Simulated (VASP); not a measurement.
# KRhO3 (Pm-3m) in VASP: settings compared, part 2 of 2

VASP 6.6.1. Earlier steps stand in the parts before.

**3. Single point, LDA**

File INCAR:

```
PREC = Accurate
ENCUT = 520
EDIFF = 1E-6
ISMEAR = -1
SIGMA = 0.15
LREAL = F
LASPH = T
NELM = 80
ALGO = Normal
ISIF = 2
LWAVE = F
LCHARG = F
NBANDS = 29
```

File KPOINTS:

```
Automatic mesh
0
Gamma
  7 7 7
```

File POSCAR:

```
KRhO3
1.0
    3.9915800000      0.0000000000      0.0000000000
    0.0000000000      3.9915800000      0.0000000000
    0.0000000000      0.0000000000      3.9915800000
K Rh O
1 1 3
Direct
    0.0000000000      0.0000000000      0.0000000000
    0.5000000000      0.5000000000      0.5000000000
    0.5000000000      0.5000000000      0.0000000000
    0.5000000000      0.0000000000      0.5000000000
    0.0000000000      0.5000000000      0.5000000000
```

Potentials or basis: VASP PAW LDA potentials, release 64 (K_sv, Rh_pv, O).

Launch:

```console
$ cat potpaw_LDA.64/K_sv/POTCAR potpaw_LDA.64/Rh_pv/POTCAR potpaw_LDA.64/O/POTCAR > POTCAR
$ mpirun -np 1 vasp_std > vasp.out
```

OUTCAR:

```text
PREC = Accurate
   ENCUT = 520
   EDIFF = 1E-6
   ISMEAR = -1
   LREAL = F
   LASPH = T
   NELM = 80
   ISIF = 2

 ion  position               nearest neighbor table
   1  0.000  0.000  0.000-   3 2.82   4 2.82   5 2.82   4 2.82   5 2.82   3 2.82   5 2.82   5 2.82
                             3 2.82   4 2.82   4 2.82   3 2.82   2 3.46   2 3.46   2 3.46   2 3.46
   2  0.500  0.500  0.500-   3 2.00   4 2.00   5 2.00   3 2.00   4 2.00   5 2.00   1 3.46   1 3.46
                             1 3.46   1 3.46   1 3.46   1 3.46   1 3.46   1 3.46
   3  0.500  0.500  0.000-   2 2.00   2 2.00   1 2.82   1 2.82   1 2.82   1 2.82
   4  0.500  0.000  0.500-   2 2.00   2 2.00   1 2.82   1 2.82   1 2.82   1 2.82
   5  0.000  0.500  0.500-   2 2.00   2 2.00   1 2.82   1 2.82   1 2.82   1 2.82

  LATTYP: Found a simple cubic cell.
 ALAT       =     3.9915800000

  Lattice vectors:

 A1 = (   3.9915800000,   0.0000000000,   0.0000000000)
 A2 = (   0.0000000000,   3.9915800000,   0.0000000000)
 A3 = (   0.0000000000,   0.0000000000,   3.9915800000)

Analysis of symmetry for initial positions (statically):
=====================================================================
 Subroutine PRICEL returns:
 Original cell was already a primitive cell.

[... 175 lines left out ...]
 Fermi energy:         2.6867189915

 k-point     1 :       0.0000    0.0000    0.0000
  band No.  band energies     occupation
      1     -45.2184      2.00000
      2     -45.2184      2.00000
      3     -45.2184      2.00000
      4     -24.4999      2.00000
      5     -15.1676      2.00000
      6     -14.3342      2.00000
[... 629 lines left out ...]
     28      13.3789      0.00000
     29      14.2748      0.00000

------------------------ aborting loop because EDIFF is reached ----------------------------------------

  FORCE on cell =-STRESS in cart. coord.  units (eV):
  Direction    XX          YY          ZZ          XY          YZ          ZX
  --------------------------------------------------------------------------------------
  -------------------------------------------------------------------------------------
  Total       -5.7463309     -5.7463309     -5.7463309      0.0000000     -0.0000000     -0.0000000
  in kB     -144.7660413   -144.7660413   -144.7660413      0.0000000     -0.0000000     -0.0000000
  external PRESSURE =    -144.7660413 kB  Pullay stress =       0.0000000 kB

 VOLUME and BASIS-vectors are now :
 -----------------------------------------------------------------------------
  energy-cutoff  :      520.00
  volume of cell :       63.60
      direct lattice vectors                 reciprocal lattice vectors
     3.991580000  0.000000000  0.000000000     0.250527360  0.000000000  0.000000000
     0.000000000  3.991580000  0.000000000     0.000000000  0.250527360  0.000000000
     0.000000000  0.000000000  3.991580000     0.000000000  0.000000000  0.250527360

 POSITION                                       TOTAL-FORCE (eV/Angst)
 -----------------------------------------------------------------------------------
      0.00000      0.00000      0.00000         0.000000      0.000000      0.000000
      1.99579      1.99579      1.99579         0.000000      0.000000      0.000000
      1.99579      1.99579      0.00000         0.000000      0.000000      0.000000
      1.99579      0.00000      1.99579         0.000000      0.000000      0.000000
      0.00000      1.99579      1.99579         0.000000      0.000000      0.000000
 -----------------------------------------------------------------------------------
    total drift:                                0.000000      0.000000     -0.000000

  FREE ENERGIE OF THE ION-ELECTRON SYSTEM (eV)
  ---------------------------------------------------
  free  energy   TOTEN  =       -31.4877443290 eV

  energy  without entropy=      -31.0997663115  energy(sigma->0) =      -31.29375532
```

It took 38 s on 1 thread of Intel Xeon Platinum 8259CL at 2.50GHz (Skylake/Cascade Lake), shared host; peak memory 0.16 GiB.

Results:

```
Free energy            : -31.4877 eV
Pressure               : -14.5 GPa
Band gap on the k mesh : zero (bands 21 and 22 overlap by 1.75 eV)
```

Levels at points of the mesh, in eV from the Fermi level:
| k point | band 17 | band 18 | band 19 | band 20 | band 21 | band 22 | band 23 | band 24 | band 25 | band 26 |
| --- | --- | --- | --- | --- | --- | --- | --- | --- | --- | --- |
| (0.00, 0.00, 0.00) | -1.58 | -1.58 | -1.58 | -1.32 | -1.32 | -1.32 | -0.97 | -0.97 | 6.08 | 7.58 |

Caveat: the cell stands under tension.

**4. Single point, PBEsol**

File INCAR:

```
PREC = Accurate ; ENCUT = 520
EDIFF = 1E-6 ; ISMEAR = -1
SIGMA = 0.15 ; LREAL = False
LASPH = True ; NELM = 100
ALGO = Normal ; ISIF = 2
LWAVE = False ; LCHARG = False
GGA = PS ; NBANDS = 29
```

File KPOINTS:

```
regular mesh
0
Gamma
  7 7 7
```

POSCAR is that of step 3.

Potentials or basis: VASP PAW PBE potentials, release 64 (K_sv, Rh_pv, O).

Launch:

```console
$ cat potpaw_PBE.64/K_sv/POTCAR potpaw_PBE.64/Rh_pv/POTCAR potpaw_PBE.64/O/POTCAR > POTCAR
$ mpirun -np 1 vasp_std > vasp.out
```

It took 42 s on 1 thread of Intel Xeon Platinum 8259CL at 2.50GHz (Skylake/Cascade Lake), shared host; peak memory 0.18 GiB.

Results (log left out):

```
Free energy            : -29.2940 eV
Pressure               : -9.6 GPa
Band gap on the k mesh : zero (bands 21 and 22 overlap by 1.74 eV)
```

Levels at points of the mesh, in eV from the Fermi level:
```tsv
k point	band 18	band 19	band 20	band 21	band 22	band 23	band 24	band 25
(0.00, 0.00, 0.00)	-1.57	-1.57	-1.30	-1.30	-1.30	-0.97	-0.97	6.17
```

Caveat: the cell stands under tension; the PAW data sets were made with another functional, which shifts forces and pressure a little.

**5. The runs side by side**

```tsv
level	potentials or basis	gap on the mesh (eV)	pressure (GPa)
BLYP	VASP PAW PBE potentials, release 64 (K_sv, Rh_pv, O)	none	1.8
LDA	VASP PAW LDA potentials, release 64 (K_sv, Rh_pv, O)	none	-14.5
PBEsol	VASP PAW PBE potentials, release 64 (K_sv, Rh_pv, O)	none	-9.6
```

Alike in all rows: task single point; no spin polarisation; cell as given; k mesh 7 × 7 × 7; cutoff (eV) 520; smearing fermi-dirac 0.15 eV.

Caveats: the PAW data sets were made with another functional, which shifts forces and pressure a little (at least some runs); the cell stands under tension (at least some runs).

Absolute energies hang on the potentials; compare differences alone.
